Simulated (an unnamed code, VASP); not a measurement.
# RbCo2Se2: VASP beside the unnamed code

Aim: how closely do two programs agree when they are given the same cell, functional and k mesh? The cell is taken from a series of VASP runs on this material, whose earlier steps may have relaxed, scaled or displaced it; both programs get it as it stands.

Calculated with the unnamed code; plane waves, with VASP 6.6.1 beside it; relaxation of cell and atoms at PBEsol.

### 1. The structure

It takes space group I4/mmm (No. 139, tetragonal). Conventional cell: a = 3.820 Å, b = 3.820 Å, c = 13.595 Å, α = 90.00°, β = 90.00°, γ = 90.00°. Rb has 8 Se at 3.42 Å and 4 Rb at 3.82 Å nearest. Nearest to Se lie 4 Co at 2.31 Å and 4 Rb at 3.42 Å. Nearest to Co lie 4 Se at 2.31 Å. Farther neighbours and most contacts between anions are not listed.

### 2. VASP: relaxation of cell and atoms, PBEsol

The relaxed volume is the usual yardstick between codes: its relative difference is about their pressure difference at one cell divided by the bulk modulus.

Lines of VASP's logs that name or quote its potential files are left out.

Input file INCAR:

```
SYSTEM = RbCo2Se2
PREC = Accurate
ENCUT = 450
EDIFF = 1E-06
NELM = 100
ISMEAR = 1
SIGMA = 0.15
LREAL = .FALSE.
ALGO = Normal
GGA = PS
NBANDS = 31
ISPIN = 2
MAGMOM = 0 0 0 2 2
LMAXMIX = 4
LORBIT = 11
LWAVE = .FALSE.
LCHARG = .FALSE.
KPAR = 8
IBRION = 2
NSW = 50
ISIF = 3
EDIFFG = -0.006
```

Input file POSCAR:

```
RbCo2Se2
1.0
   -1.9101273916      1.9101273916      6.7974383588
    1.9101273916     -1.9101273916      6.7974383588
    1.9101273916      1.9101273916     -6.7974383588
Rb Se Co
1 2 2
Direct
    0.0000000000      0.0000000000      0.0000000000
    0.6540741068      0.6540741068      0.0000000000
    0.3459258932      0.3459258932      0.0000000000
    0.2500000000      0.7500000000      0.5000000000
    0.7500000000      0.2500000000      0.5000000000
```

Input file KPOINTS:

```
Automatic mesh
0
Gamma
10 10 10
0 0 0
```

Potentials, in the order of the species: Rb_sv, Se and Co (PBE family, release 64).

The run is started by

```sh
mpirun -np 8 vasp_std
```

Numbers of over 12 decimals in the logs are rounded to 6 here.

The program printed:

```text
[banner, memory and clock lines left out]
running    8 mpi-ranks, on    1 nodes
 distrk:  each k-point on    1 cores,    8 groups
 distr:  one band on    1 cores,    1 groups

 POSCAR found type information on POSCAR RbSeCo
 POSCAR found :  3 types and       5 ions
|                                                                             |
|           W    W    AA    RRRRR   N    N  II  N    N   GGGG   !!!           |
|           W    W   A  A   R    R  NN   N  II  NN   N  G    G  !!!           |
|           W    W  A    A  R    R  N N  N  II  N N  N  G       !!!           |
|           W WW W  AAAAAA  RRRRR   N  N N  II  N  N N  G  GGG   !            |
|           WW  WW  A    A  R   R   N   NN  II  N   NN  G    G                |
|           W    W  A    A  R    R  N    N  II  N    N   GGGG   !!!           |
|                                                                             |
|     For optimal performance we recommend to set                             |
|       NCORE = 2 up to number-of-cores-per-socket                            |
|     NCORE specifies how many cores store one orbital (NPAR=cpu/NCORE).      |
|     This setting can greatly improve the performance of VASP for DFT.       |
|     The default, NCORE=1 might be grossly inefficient on modern             |
|     multi-core architectures or massively parallel machines. Do your        |
|     Unfortunately you need to use the default for GW and RPA                |
|     calculations (for HF NCORE is supported but not extensively tested      |
|     yet).                                                                   |
|                                                                             |

|                                                                             |
|               ----> ADVICE to this user running VASP <----                  |
|                                                                             |
|     You enforced a specific xc type in the INCAR file but a different       |
|     [... a line on the potential file left out ...]
|     I HOPE YOU KNOW WHAT YOU ARE DOING!                                     |
|                                                                             |

 LDA part: xc-table for (Slater+PW92), standard interpolation
 POSCAR, INCAR and KPOINTS ok, starting setup
 FFT: planning ... GRIDC
 FFT: planning ... GRID_SOFT
 FFT: planning ... GRID
 WAVECAR not read
 entering main loop
       N       E                     dE             d eps       ncg     rms          rms(c)
DAV:   1     0.275405115692E+03    0.27541E+03   -0.15209E+04 12648   0.113E+03
DAV:   2    -0.398523036622E+01   -0.27939E+03   -0.26300E+03 13167   0.277E+02
DAV:   3    -0.278421376871E+02   -0.23857E+02   -0.23333E+02 15617   0.941E+01
DAV:   4    -0.285997606668E+02   -0.75762E+00   -0.75453E+00 19766   0.161E+01
DAV:   5    -0.286178440827E+02   -0.18083E-01   -0.18077E-01 17293   0.195E+00    0.166E+01
DAV:   6    -0.310061570364E+02   -0.23883E+01   -0.27691E+01 15452   0.694E+01    0.215E+01
DAV:   7    -0.266092319099E+02    0.43969E+01   -0.14548E+01 15965   0.573E+01    0.503E+00
DAV:   8    -0.267113565850E+02   -0.10212E+00   -0.11899E+00 16717   0.530E+00    0.259E+00
DAV:   9    -0.266872281340E+02    0.24128E-01   -0.10193E-01 19534   0.328E+00    0.835E-01
DAV:  10    -0.266864828384E+02    0.74530E-03   -0.14190E-02 18548   0.707E-01    0.364E-01
DAV:  11    -0.266866085019E+02   -0.12566E-03   -0.22141E-03 18785   0.365E-01    0.187E-01
DAV:  12    -0.266867217424E+02   -0.11324E-03   -0.27150E-04 16867   0.120E-01    0.703E-02
DAV:  13    -0.266867658546E+02   -0.44112E-04   -0.46267E-05 18178   0.635E-02    0.424E-02
DAV:  14    -0.266867773641E+02   -0.11509E-04   -0.13834E-05 16048   0.250E-02    0.154E-02
DAV:  15    -0.266867779050E+02   -0.54091E-06   -0.38867E-06 15190   0.162E-02
   1 F= -.26686778E+02 E0= -.26686800E+02  d E =-.266868E+02  mag=     1.8239
 curvature:   0.00 expect dE= 0.000E+00 dE for cont linesearch  0.000E+00
 trial: gam= 0.00000 g(F)=  0.261E-05 g(S)=  0.698E-07 ort = 0.000E+00 (trialstep = 0.100E+01)
 search vector abs. value=  0.268E-05
 reached required accuracy - stopping structural energy minimisation
```

From OUTCAR (step 2):

```text
ion  position               nearest neighbor table
   1  0.000  0.000  0.000-   2 3.42   3 3.42   2 3.42   3 3.42   3 3.42   2 3.42   2 3.42   3 3.42
                             4 3.90   4 3.90   5 3.90   5 3.90   5 3.90   4 3.90   4 3.90   5 3.90
   2  0.654  0.654  0.000-   4 2.31   5 2.31   4 2.31   5 2.31   1 3.42   1 3.42   1 3.42   1 3.42

  LATTYP: Found a body centered tetragonal cell.
 ALAT       =     3.8202547832
 C/A-ratio  =     3.5586309001

 Subroutine GETGRP returns: Found 16 space group operations
 (whereof 16 operations were pure point group operations)

The static configuration has the point symmetry D_4h.

 Found    102 irreducible k-points:

   k-points           NKPTS =    102   k-points in BZ     NKDIM =    102   number of bands    NBANDS=     31

   dimension x,y,z NGX =    54 NGY =   54 NGZ =   54
   dimension x,y,z NGXF=   108 NGYF=  108 NGZF=  108

   ENCUT  =  450.0 eV  33.07 Ry    5.75 a.u.  12.65 12.65 12.65*2*pi/ulx,y,z

   NELECT =      39.0000    total number of electrons

 k-points in reciprocal lattice and weights: Automatic mesh
   0.00000000  0.00000000  0.00000000       0.001
   0.10000000  0.00000000 -0.00000000       0.008
   0.20000000  0.00000000 -0.00000000       0.008
   0.30000000  0.00000000 -0.00000000       0.008
   0.40000000  0.00000000 -0.00000000       0.008
   0.50000000  0.00000000 -0.00000000       0.004
   0.10000000  0.10000000  0.00000000       0.008
   0.20000000  0.10000000  0.00000000       0.016
   0.30000000  0.10000000 -0.00000000       0.016
[...]
-0.40000000 -0.40000000  0.40000000       0.002
   0.50000000  0.50000000  0.50000000       0.001

 average (electrostatic) potential at core
       1 -34.3480       2 -53.7428       3 -53.7428       4 -82.8532       5 -82.8532

 E-fermi :   5.3927

 spin component 1
 k-point     1 :       0.0000    0.0000    0.0000
  band No.  band energies     occupation
    ...
     15       3.7176      1.00000
     16       4.2441      1.00000
     17       4.4340      1.00000
     18       4.4340      1.00000
     19       4.7107      1.00000
     20       5.8635     -0.00004
     21       6.5091     -0.00000
     22       6.5091     -0.00000
     23       6.9419     -0.00000
     24       7.9244     -0.00000
    ...

 k-point     2 :       0.1000    0.0000   -0.0000
  band No.  band energies     occupation
    ...
     15       3.7018      1.00000
     16       4.1882      1.00000
     17       4.2605      1.00000
     18       4.3107      1.00000
     19       4.8243      1.00000
     20       5.8048     -0.00036
     21       6.0309     -0.00000
     22       6.4675     -0.00000
     23       7.4468     -0.00000
     24       8.3207     -0.00000
    ...

 k-point     3 :       0.2000    0.0000   -0.0000
  band No.  band energies     occupation
    ...
     15       3.7171      1.00000
     16       4.0067      1.00000
     17       4.0279      1.00000
     18       4.0753      1.00000
     19       5.0352      1.00192
     20       5.4394      0.25011
     21       5.8155     -0.00025
     22       6.3560     -0.00000
     23       8.1080     -0.00000
     24       8.8603      0.00000
    ...

 k-point     4 :       0.3000    0.0000   -0.0000
  band No.  band energies     occupation
    ...
     16       3.7833      1.00000
     17       3.7959      1.00000
     18       3.8379      1.00000
     19       5.2353      1.02951
     20       5.2909      0.95212
     21       5.6697     -0.01271
     22       6.2034     -0.00000
     23       8.7418      0.00000
     24       8.8872      0.00000
     25       9.2442      0.00000
    ...

 k-point     5 :       0.4000    0.0000   -0.0000
  band No.  band energies     occupation
    ...
     15       3.4492      1.00000
     16       3.5344      1.00000
     17       3.6350      1.00000
     18       3.6963      1.00000
     19       5.2574      1.01173
     20       5.5309     -0.01492
     21       5.5575     -0.03259
     22       6.0347     -0.00000
     23       8.3951      0.00000
     24       9.1661      0.00000
    ...

 k-point     6 :       0.5000    0.0000   -0.0000
  band No.  band energies     occupation
    ...
     15       3.3560      1.00000
     16       3.3588      1.00000
     17       3.6021      1.00000
     18       3.6288      1.00000
     19       5.3680      0.63699
     20       5.4076      0.41619
     21       5.7351     -0.00289
     22       5.9010     -0.00001
     23       8.1852     -0.00000
     24       9.2174      0.00000
    ...

  Total        0.0014111      0.0014111      0.0018043      0.0000000      0.0000000      0.0000000
  in kB        0.0227894      0.0227894      0.0291393      0.0000000      0.0000000      0.0000000
  external PRESSURE =       0.0249060 kB  Pullay stress =       0.0000000 kB

  energy-cutoff  :      450.00
  volume of cell :       99.20
      direct lattice vectors                 reciprocal lattice vectors
    -1.910127392  1.910127392  6.797438359     0.000000000  0.261762646  0.073557122
     1.910127392 -1.910127392  6.797438359     0.261762646  0.000000000  0.073557122
     1.910127392  1.910127392 -6.797438359     0.261762646  0.261762646  0.000000000

 POSITION                                       TOTAL-FORCE (eV/Angst)
 -----------------------------------------------------------------------------------
      0.00000      0.00000      0.00000         0.000000      0.000000      0.000000
      0.00000      0.00000      8.89206        -0.000000     -0.000000      0.005205
      0.00000      0.00000      4.70282         0.000000      0.000000     -0.005205
      1.91013     -0.00000      3.39872         0.000000      0.000000      0.000000
     -0.00000      1.91013      3.39872         0.000000      0.000000     -0.000000
 -----------------------------------------------------------------------------------
    total drift:                               -0.000000      0.000000     -0.000000

  FREE ENERGIE OF THE ION-ELECTRON SYSTEM (eV)
  ---------------------------------------------------
  free  energy   TOTEN  =       -26.6867779050 eV

  energy  without entropy=      -26.6868453134  energy(sigma->0) =      -26.68680037

 reached required accuracy - stopping structural energy minimisation

 total charge
# of ion       s       p       d       tot
------------------------------------------
    1        1.942   5.340   0.047   7.330
    2        1.439   2.376   0.103   3.918
    3        1.439   2.376   0.103   3.918
    4        0.398   0.491   7.472   8.361
    5        0.398   0.491   7.472   8.361
--------------------------------------------------
tot          5.615  11.074  15.198  31.886

 magnetization (x)
# of ion       s       p       d       tot
------------------------------------------
    1        0.003   0.002   0.004   0.009
    2        0.003   0.039   0.000   0.041
    3        0.003   0.039   0.000   0.041
    4        0.007   0.011   0.785   0.803
    5        0.007   0.011   0.785   0.803
--------------------------------------------------
tot          0.022   0.101   1.575   1.698

[... 6 further parts left out ...]
```

CONTCAR:

```
RbCo2Se2
   1.00000000000000
    -1.9101273915999999    1.9101273915999999    6.7974383588000000
     1.9101273915999999   -1.9101273915999999    6.7974383588000000
     1.9101273915999999    1.9101273915999999   -6.7974383588000000
  Rb              Se              Co
     1     2     2
Direct
     0.0000000000000000    0.0000000000000000    0.0000000000000000
     0.6540741068000031    0.6540741068000031    0.0000000000000000
     0.3459258931999969    0.3459258931999969    0.0000000000000000
     0.2500000000000000    0.7500000000000000    0.5000000000000000
     0.7500000000000000    0.2500000000000000    0.5000000000000000
```

The magnetic state follows from one typed start and may not be the lowest. LASPH is off, so gradient terms of the non-spherical density inside the spheres are left out; for open d or f shells this can shift gaps and moments. The run keeps the 16 symmetry operations of its start, so it cannot find a distortion of lower symmetry.

(Continued in part 2 of 2.)

[Lines on the potential files, build, host, timing and source positions are cut from VASP's logs without a mark.]

[Logs are printed without paths, hosts, clocks, repeated set-up lines and the standing remarks that a program may print on its own settings, such as how far it seeks lower states.]

[Hosts, paths, dates, database ids (printed as entryN), source tags and the programs' standing remarks are cut or masked in the printed files.]
